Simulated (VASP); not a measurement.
# TlS (Pm-3m) in VASP: notebook

The runs below take TlS through single point, with PBEsol.

All numbers are computed with VASP 6.6.1; they aren't measurements. Logs are shortened: lines on timing, memory, paths and dates and some standing lists are left out, and cuts for length are marked.

## (1) The cell of the first run

The structure is cubic, space group Pm-3m (No. 221). The conventional cell has a = 3.643 Å, b = 3.643 Å, c = 3.643 Å, α = 90.00°, β = 90.00°, γ = 90.00°. Tl (site symmetry m-3m) has 8 S at 3.15 Å and 6 Tl at 3.64 Å within 4.2 Å. Within 4.2 Å of S (site symmetry m-3m) lie 8 Tl at 3.15 Å and 6 S at 3.64 Å.

## (2) Single point, PBEsol

File INCAR:

```
SYSTEM = TlS
PREC     = Accurate       ! precision mode
ENCUT    = 500            ! plane-wave cutoff, eV
EDIFF    = 1E-6           ! SCF threshold, eV
ISMEAR   = -1             ! smearing method
SIGMA    = 0.05           ! smearing width, eV
LREAL    = .FALSE.        ! projectors in reciprocal space
LASPH    = .TRUE.         ! aspherical terms in the spheres
NELM     = 120            ! most SCF steps
ALGO     = Normal         ! electronic algorithm
ISIF     = 2              ! what is computed and relaxed
LWAVE    = .FALSE.        ! write WAVECAR
LCHARG   = .FALSE.        ! write CHGCAR
GGA      = PS             ! functional
NBANDS   = 16             ! bands
GGA_COMPAT= .FALSE.
```

File KPOINTS:

```
Automatic mesh
0
G
  7 7 7
  0 0 0
```

File POSCAR:

```
TlS
1.0
    3.6429514130      0.0000000000      0.0000000000
    0.0000000000      3.6429514130      0.0000000000
    0.0000000000      0.0000000000      3.6429514130
Tl S
1 1
Direct
    0.5000000000      0.5000000000      0.5000000000
    0.0000000000      0.0000000000      0.0000000000
```

Potentials or basis: VASP PAW PBE potentials, release 64 (Tl_d, S).

Command:

```bash
$ cat potpaw_PBE.64/Tl_d/POTCAR potpaw_PBE.64/S/POTCAR > POTCAR
$ mpirun -np 1 vasp_std > vasp.out
```

OUTCAR:

```text
SYSTEM = TlS
   PREC = Accurate
   ENCUT = 500
   EDIFF = 1E-6
   ISMEAR = -1
   LREAL = .FALSE.
   LASPH = .TRUE.
   NELM = 120
   ISIF = 2
   GGA = PS

 ion  position               nearest neighbor table
   1  0.500  0.500  0.500-   2 3.15   2 3.15   2 3.15   2 3.15   2 3.15   2 3.15   2 3.15   2 3.15

   2  0.000  0.000  0.000-   1 3.15   1 3.15   1 3.15   1 3.15   1 3.15   1 3.15   1 3.15   1 3.15

  LATTYP: Found a simple cubic cell.
 ALAT       =     3.6429514130

  Lattice vectors:

 A1 = (   3.6429514130,   0.0000000000,   0.0000000000)
 A2 = (   0.0000000000,   3.6429514130,   0.0000000000)
 A3 = (   0.0000000000,   0.0000000000,   3.6429514130)

Analysis of symmetry for initial positions (statically):
=====================================================================
 Subroutine PRICEL returns:
 Original cell was already a primitive cell.

 Routine SETGRP: Setting up the symmetry group for a
 simple cubic supercell.

 Subroutine GETGRP returns: Found 48 space group operations
 (whereof 48 operations were pure point group operations)
 out of a pool of 48 trial point group operations.

The static configuration has the point symmetry O_h .

Analysis of symmetry for dynamics (positions and initial velocities):
=====================================================================
 Subroutine PRICEL returns:
 Original cell was already a primitive cell.

 Routine SETGRP: Setting up the symmetry group for a
 simple cubic supercell.

 Subroutine GETGRP returns: Found 48 space group operations
 (whereof 48 operations were pure point group operations)
 out of a pool of 48 trial point group operations.

The dynamic configuration has the point symmetry O_h .

 Subroutine INISYM returns: Found 48 space group operations
 (whereof 48 operations are pure point group operations),
 and found     1 'primitive' translations

----------------------------------------------------------------------------------------

                                     Primitive cell

  volume of cell :      48.3460

  direct lattice vectors                    reciprocal lattice vectors
     3.642951413  0.000000000  0.000000000     0.274502700  0.000000000  0.000000000
     0.000000000  3.642951413  0.000000000     0.000000000  0.274502700  0.000000000
     0.000000000  0.000000000  3.642951413     0.000000000  0.000000000  0.274502700

  length of vectors
     3.642951413  3.642951413  3.642951413     0.274502700  0.274502700  0.274502700

  position of ions in fractional coordinates (direct lattice)
     0.500000000  0.500000000  0.500000000
     0.000000000  0.000000000  0.000000000

  ion indices of the primitive-cell ions
   primitive index   ion index
                 1           1
                 2           2

----------------------------------------------------------------------------------------

 KPOINTS: Automatic mesh

Automatic generation of k-mesh.
 Grid dimensions read from file:
 generate k-points for:    7    7    7

 Generating k-lattice:

  Cartesian coordinates                     Fractional coordinates (reciprocal lattice)
     0.039214671  0.000000000  0.000000000     0.142857143  0.000000000  0.000000000
     0.000000000  0.039214671  0.000000000     0.000000000  0.142857143  0.000000000
     0.000000000  0.000000000  0.039214671     0.000000000  0.000000000  0.142857143

  Length of vectors
     0.039214671  0.039214671  0.039214671

  Shift w.r.t. Gamma in fractional coordinates (k-lattice)
     0.000000000  0.000000000  0.000000000

 Subroutine IBZKPT returns following result:
 ===========================================

 Found     20 irreducible k-points:

 Following reciprocal coordinates:
            Coordinates               Weight
  0.000000  0.000000  0.000000      1.000000
  0.142857  0.000000  0.000000      6.000000
  0.285714  0.000000  0.000000      6.000000
  0.428571  0.000000  0.000000      6.000000
  0.142857  0.142857  0.000000     12.000000
  0.285714  0.142857  0.000000     24.000000
[... 12 lines left out ...]
  0.428571  0.428571  0.285714     24.000000
  0.428571  0.428571  0.428571      8.000000
   k-points           NKPTS =     20   k-points in BZ     NKDIM =     20   number of bands    NBANDS=     16
   number of dos      NEDOS =    301   number of ions     NIONS =      2
   total plane-waves  NPLWV =  21952
   dimension x,y,z NGX =    28 NGY =   28 NGZ =   28
   dimension x,y,z NGXF=    56 NGYF=   56 NGZF=   56
   ions per type =               1   1
   NGX,Y,Z   is equivalent  to a cutoff of  12.78, 12.78, 12.78 a.u.
   NGXF,Y,Z  is equivalent  to a cutoff of  25.56, 25.56, 25.56 a.u.
 SYSTEM =  TlS
   PREC   = accura    normal or accurate (medium, high low for compatibility)
   ISTART =      0    job   : 0-new  1-cont  2-samecut
   ICHARG =      2    charge: 1-file 2-atom 10-const
   ISPIN  =      1    spin polarized calculation?
   LNONCOLLINEAR =      F non collinear calculations
   LSORBIT =      F    spin-orbit coupling
   LASPH  =      T    aspherical Exc in radial PAW
   ENCUT  =  500.0 eV  36.75 Ry    6.06 a.u.   6.64  6.64  6.64*2*pi/ulx,y,z
   NELM   =    120;   NELMIN=  2; NELMDL= -5     # of ELM steps
   EDIFF  = 0.1E-05   stopping-criterion for ELM
   LREAL  =      F    real-space projection
   EDIFFG = 0.1E-04   stopping-criterion for IOM
   NSW    =      0    number of steps for IOM
   IBRION =     -1    ionic relax: 0-MD 1-quasi-New 2-CG
   NFREE  =      0    steps in history (QN), initial steepest desc. (CG)
   ISIF   =      2    stress and relaxation
   ISYM   =      2    0-nonsym 1-usesym 2-fastsym
   POTIM  = 0.5000    time-step for ionic-motion
   TEBEG  =    0.0;   TEEND  =   0.0 temperature during run
   PSTRESS=    0.0 pullay stress
   NELECT =      19.0000    total number of electrons
   NUPDOWN=      -1.0000    fix difference up-down
   EMIN   =  10.00;   EMAX   =-10.00  energy-range for DOS
   EFERMI =   0.00;   METHOD = LEGACY
   ISMEAR =    -1;   SIGMA  =   0.05  broadening in eV -4-tet -1-fermi 0-gaus
   EFERMI_NEDOS =   21; number of points for ismear=-14 and -15
   IALGO  =     38    algorithm
   IMIX   =      4    mixing-type and parameters
     AMIX     =   0.40;   BMIX     =  1.00
     AMIX_MAG =   1.60;   BMIX_MAG =  1.00
  volume/ion in A,a.u.               =      24.17       163.13
  Fermi-wavevector in a.u.,A,eV,Ry     =   1.199148  2.266060 19.564566  1.437955
  Thomas-Fermi vector in A             =   2.335018
   LORBIT       =      0    0 simple, 1 ext, 2 COOP (PROOUT), +10 PAW based schemes
   GGA     = PS    functional components
   LHFCALC =     F    Hartree Fock is set to
   AEXX    =    0.0000 exact exchange contribution
   IVDW    =     0    specifies the selected vdW correction
   LEPSILON=     F    determine dielectric tensor
   LRPA    =     F    only Hartree local field effects (RPA)
 non-spin polarized calculation
  energy-cutoff  :      500.00
  volume of cell :       48.35
 maximum number of plane-waves:      1243
 NGX is ok and might be reduce to    28
   NGX = 13   NGY = 13   NGZ = 13

 number of electron      18.9999995 magnetization

 Free energy of the ion-electron system (eV)
  ---------------------------------------------------
  ext. energy  EPLUGINS =         0.00000000
  ---------------------------------------------------
  free energy    TOTEN  =        -6.96995045 eV

  energy without entropy =       -6.95688891  energy(sigma->0) =       -6.96341968

 E-fermi :   4.7662     XC(G=0): -10.2679

 val. band max:        4.7557906776   @ k =   0.4286   0.4286   0.0000
 cond. band min:       4.8340392329   @ k =   0.1429   0.1429   0.0000
 fundamental gap:      0.0782485553
 Fermi energy:         4.7662365947

 k-point     1 :       0.0000    0.0000    0.0000
  band No.  band energies     occupation
      1      -7.7011      2.00000
      2      -5.8357      2.00000
      3      -5.8357      2.00000
      4      -5.4603      2.00000
      5      -5.4603      2.00000
      6      -5.4603      2.00000
[... 8 lines left out ...]
     15      13.5712      0.00000
     16      18.4925      0.00000

 k-point     2 :       0.1429    0.0000    0.0000
  band No.  band energies     occupation
      1      -7.5647      2.00000
      2      -5.8302      2.00000
      3      -5.7857      2.00000
      4      -5.4872      2.00000
      5      -5.4872      2.00000
      6      -5.4577      2.00000
[... 8 lines left out ...]
     15      13.5982      0.00000
     16      18.4477      0.00000

 k-point     3 :       0.2857    0.0000    0.0000
  band No.  band energies     occupation
      1      -7.2137      2.00000
      2      -5.8179      2.00000
      3      -5.6797      2.00000
      4      -5.5464      2.00000
      5      -5.5464      2.00000
      6      -5.4519      2.00000
[... 8 lines left out ...]
     15      15.5301      0.00000
     16      17.2829      0.00000

 k-point     4 :       0.4286    0.0000    0.0000
  band No.  band energies     occupation
      1      -6.8625      2.00000
      2      -5.8080      2.00000
      3      -5.6123      2.00000
      4      -5.5928      2.00000
      5      -5.5928      2.00000
      6      -5.4472      2.00000
[... 8 lines left out ...]
     15      16.2391      0.00000
     16      18.2541      0.00000
[... 248 lines left out ...]
 k-point    18 :       0.4286    0.2857    0.2857
  band No.  band energies     occupation
      1      -6.6897      2.00000
      2      -5.7041      2.00000
      3      -5.6388      2.00000
      4      -5.5311      2.00000
      5      -5.4289      2.00000
      6      -5.1476      2.00000
[... 8 lines left out ...]
     15      15.7775      0.00000
     16      17.0104      0.00000

 k-point    19 :       0.4286    0.4286    0.2857
  band No.  band energies     occupation
      1      -6.5687      2.00000
      2      -5.7082      2.00000
      3      -5.6951      2.00000
      4      -5.4782      2.00000
      5      -5.3602      2.00000
      6      -5.1789      2.00000
[... 8 lines left out ...]
     15      17.6811      0.00000
     16      17.8305      0.00000

 k-point    20 :       0.4286    0.4286    0.4286
  band No.  band energies     occupation
      1      -6.2507      2.00000
      2      -5.7674      2.00000
      3      -5.7674      2.00000
      4      -5.4427      2.00000
      5      -5.3572      2.00000
      6      -5.3572      2.00000
[... 8 lines left out ...]
     15      18.6273      0.00000
     16      18.6273      0.00000

------------------------ aborting loop because EDIFF is reached ----------------------------------------

  FORCE on cell =-STRESS in cart. coord.  units (eV):
  Direction    XX          YY          ZZ          XY          YZ          ZX
  --------------------------------------------------------------------------------------
  -------------------------------------------------------------------------------------
  Total       -1.4741775     -1.4741775     -1.4741775      0.0000000     -0.0000000      0.0000000
  in kB      -48.8540093    -48.8540093    -48.8540093      0.0000000     -0.0000000      0.0000000
  external PRESSURE =     -48.8540093 kB  Pullay stress =       0.0000000 kB

 VOLUME and BASIS-vectors are now :
 -----------------------------------------------------------------------------
  energy-cutoff  :      500.00
  volume of cell :       48.35
      direct lattice vectors                 reciprocal lattice vectors
     3.642951413  0.000000000  0.000000000     0.274502700  0.000000000  0.000000000
     0.000000000  3.642951413  0.000000000     0.000000000  0.274502700  0.000000000
     0.000000000  0.000000000  3.642951413     0.000000000  0.000000000  0.274502700

 POSITION                                       TOTAL-FORCE (eV/Angst)
 -----------------------------------------------------------------------------------
      1.82148      1.82148      1.82148         0.000000      0.000000      0.000000
      0.00000      0.00000      0.00000         0.000000      0.000000      0.000000
 -----------------------------------------------------------------------------------
    total drift:                                0.000000      0.000000      0.000000

  FREE ENERGIE OF THE ION-ELECTRON SYSTEM (eV)
  ---------------------------------------------------
  free  energy   TOTEN  =        -6.9699504542 eV

  energy  without entropy=       -6.9568889075  energy(sigma->0) =       -6.96341968
```

Wall time 25 s (1 thread of Intel Xeon 8259CL, shared host); peak memory 0.16 GiB.

Results:

| Property | Result |
| --- | --- |
| Free energy | -6.9700 eV |
| Pressure | -4.9 GPa |

Caveat: the PAW data sets were made with another functional, which shifts forces and pressure a little; spin-orbit coupling is left out, which moves the levels of the heavy elements.

## (3) Single point, PBEsol

This run uses another cell than the first one, of 25.10 Å³/atom, 1.038 times its volume.

File INCAR:

```
SYSTEM = TlS
ALGO = Normal ; EDIFF = 1E-6
ENCUT = 500 ; GGA = PS
GGA_COMPAT = .False. ; ISIF = 2
ISMEAR = -1 ; LASPH = .True.
LCHARG = .True. ; LELF = .True.
LREAL = .False. ; LVHAR = .True.
LWAVE = .False. ; NBANDS = 16
NELM = 120 ; PREC = Accurate
SIGMA = 0.05
```

File KPOINTS:

```
k-points
0
Gamma
  7 7 7
  0 0 0
```

File POSCAR:

```
TlS
1.0
    3.6890696178      0.0000000000      0.0000000000
    0.0000000000      3.6890696178      0.0000000000
    0.0000000000      0.0000000000      3.6890696178
Tl S
1 1
Direct
    0.5000000000      0.5000000000      0.5000000000
    0.0000000000      0.0000000000      0.0000000000
```

Potentials or basis: VASP PAW PBE potentials, release 64 (Tl_d, S).

Command:

```bash
$ cat potpaw_PBE.64/Tl_d/POTCAR potpaw_PBE.64/S/POTCAR > POTCAR
$ mpirun -np 1 vasp_std > vasp.out
```

It took 24 s on 1 thread of Intel Xeon 8259CL, shared host; peak memory 0.16 GiB.

Results (log left out):

```yaml
Free_energy: -6.9077 eV
Pressure: -5.9 GPa
```

Levels at points of the mesh, in eV from the Fermi level:
```tsv
k point	band 8	band 9	band 10	band 11	band 12	band 13
(0.00, 0.00, 0.00)	-0.95	-0.95	-0.95	6.73	6.73	8.53
```

Caveat: the PAW data sets were made with another functional, which shifts forces and pressure a little; spin-orbit coupling is left out, which moves the levels of the heavy elements.

## (4) Single point, PBEsol

This run uses another cell than the first one, of 26.03 Å³/atom, 1.077 times its volume.

File INCAR:

```
SYSTEM = TlS
ALGO = Normal
EDIFF = 1E-6
ENCUT = 500
GGA = PS
GGA_COMPAT = .FALSE.
ISIF = 2
ISMEAR = -1
LASPH = .TRUE.
LCHARG = .FALSE.
LREAL = .FALSE.
LWAVE = .FALSE.
NBANDS = 16
NELM = 120
PREC = Accurate
SIGMA = 0.05
```

File KPOINTS:

```
k-points
0
G
  7 7 7
  0 0 0
```

File POSCAR:

```
TlS
1.0
    3.7340627060      0.0000000000      0.0000000000
    0.0000000000      3.7340627060      0.0000000000
    0.0000000000      0.0000000000      3.7340627060
Tl S
1 1
Direct
    0.5000000000      0.5000000000      0.5000000000
    0.0000000000      0.0000000000      0.0000000000
```

Potentials or basis: VASP PAW PBE potentials, release 64 (Tl_d, S).

Command:

```bash
$ cat potpaw_PBE.64/Tl_d/POTCAR potpaw_PBE.64/S/POTCAR > POTCAR
$ mpirun -np 1 vasp_std > vasp.out
```

OUTCAR:

```text
SYSTEM = TlS
   EDIFF = 1E-6
   ENCUT = 500
   GGA = PS
   ISIF = 2
   ISMEAR = -1
   LASPH = .TRUE.
   LREAL = .FALSE.
   NELM = 120
   PREC = Accurate

 ion  position               nearest neighbor table
   1  0.500  0.500  0.500-   2 3.23   2 3.23   2 3.23   2 3.23   2 3.23   2 3.23   2 3.23   2 3.23

   2  0.000  0.000  0.000-   1 3.23   1 3.23   1 3.23   1 3.23   1 3.23   1 3.23   1 3.23   1 3.23

  LATTYP: Found a simple cubic cell.
 ALAT       =     3.7340627060

  Lattice vectors:

 A1 = (   3.7340627060,   0.0000000000,   0.0000000000)
 A2 = (   0.0000000000,   3.7340627060,   0.0000000000)
 A3 = (   0.0000000000,   0.0000000000,   3.7340627060)

Analysis of symmetry for initial positions (statically):
=====================================================================
 Subroutine PRICEL returns:
 Original cell was already a primitive cell.

 Routine SETGRP: Setting up the symmetry group for a
 simple cubic supercell.

 Subroutine GETGRP returns: Found 48 space group operations
 (whereof 48 operations were pure point group operations)
 out of a pool of 48 trial point group operations.

[... 156 lines left out ...]

 E-fermi :   3.9815     XC(G=0):  -9.9103

 val. band max:        3.9485015343   @ k =   0.4286   0.2857   0.0000
 cond. band min:       3.9921576314   @ k =   0.4286   0.4286   0.0000
 fundamental gap:      0.0436560971
 Fermi energy:         3.9815055596

 k-point     1 :       0.0000    0.0000    0.0000
  band No.  band energies     occupation
      1      -8.0787      2.00000
      2      -6.5151      2.00000
      3      -6.5151      2.00000
      4      -6.2102      2.00000
      5      -6.2102      2.00000
      6      -6.2102      2.00000
[... 357 lines left out ...]
      3      -6.4459      2.00000
      4      -6.1915      2.00000
      5      -6.1287      2.00000
      6      -6.1287      2.00000
[... 8 lines left out ...]
     15      17.2875      0.00000
     16      17.2875      0.00000

------------------------ aborting loop because EDIFF is reached ----------------------------------------

  FORCE on cell =-STRESS in cart. coord.  units (eV):
  Direction    XX          YY          ZZ          XY          YZ          ZX
  --------------------------------------------------------------------------------------
  -------------------------------------------------------------------------------------
  Total       -2.1687964     -2.1687964     -2.1687964     -0.0000000      0.0000000      0.0000000
  in kB      -66.7397456    -66.7397456    -66.7397456     -0.0000000      0.0000000      0.0000000
  external PRESSURE =     -66.7397456 kB  Pullay stress =       0.0000000 kB

 VOLUME and BASIS-vectors are now :
 -----------------------------------------------------------------------------
  energy-cutoff  :      500.00
  volume of cell :       52.06
      direct lattice vectors                 reciprocal lattice vectors
     3.734062706  0.000000000  0.000000000     0.267804822  0.000000000  0.000000000
     0.000000000  3.734062706  0.000000000     0.000000000  0.267804822  0.000000000
     0.000000000  0.000000000  3.734062706     0.000000000  0.000000000  0.267804822

 POSITION                                       TOTAL-FORCE (eV/Angst)
 -----------------------------------------------------------------------------------
      1.86703      1.86703      1.86703         0.000000      0.000000      0.000000
      0.00000      0.00000      0.00000         0.000000      0.000000      0.000000
 -----------------------------------------------------------------------------------
    total drift:                                0.000000      0.000000      0.000000

  FREE ENERGIE OF THE ION-ELECTRON SYSTEM (eV)
  ---------------------------------------------------
  free  energy   TOTEN  =        -6.8351004460 eV

  energy  without entropy=       -6.8185759238  energy(sigma->0) =       -6.82683818
```

Wall time 23 s (1 thread of Intel Xeon 8259CL, shared host); peak memory 0.16 GiB.

What came out:

* Free energy: -6.8351 eV
* Pressure: -6.7 GPa

Caveat: the PAW data sets were made with another functional, which shifts forces and pressure a little; spin-orbit coupling is left out, which moves the levels of the heavy elements.

## (5) Overview

| cell | gap on the mesh (eV) | pressure (GPa) |
| --- | --- | --- |
| a = 3.643 Å, 2 atoms | none | -4.9 |
| a = 3.689 Å, 2 atoms | none | -5.9 |
| a = 3.734 Å, 2 atoms | none | -6.7 |

Alike in all rows: task single point; level PBEsol; potentials or basis VASP PAW PBE potentials, release 64 (Tl_d, S); no spin polarisation; k mesh 7 × 7 × 7; cutoff (eV) 500; smearing fermi-dirac 0.05 eV.

Caveats: the PAW data sets were made with another functional, which shifts forces and pressure a little; spin-orbit coupling is left out, which moves the levels of the heavy elements.

Total energies depend on the potentials used, so only differences within one code and one set of settings carry meaning.
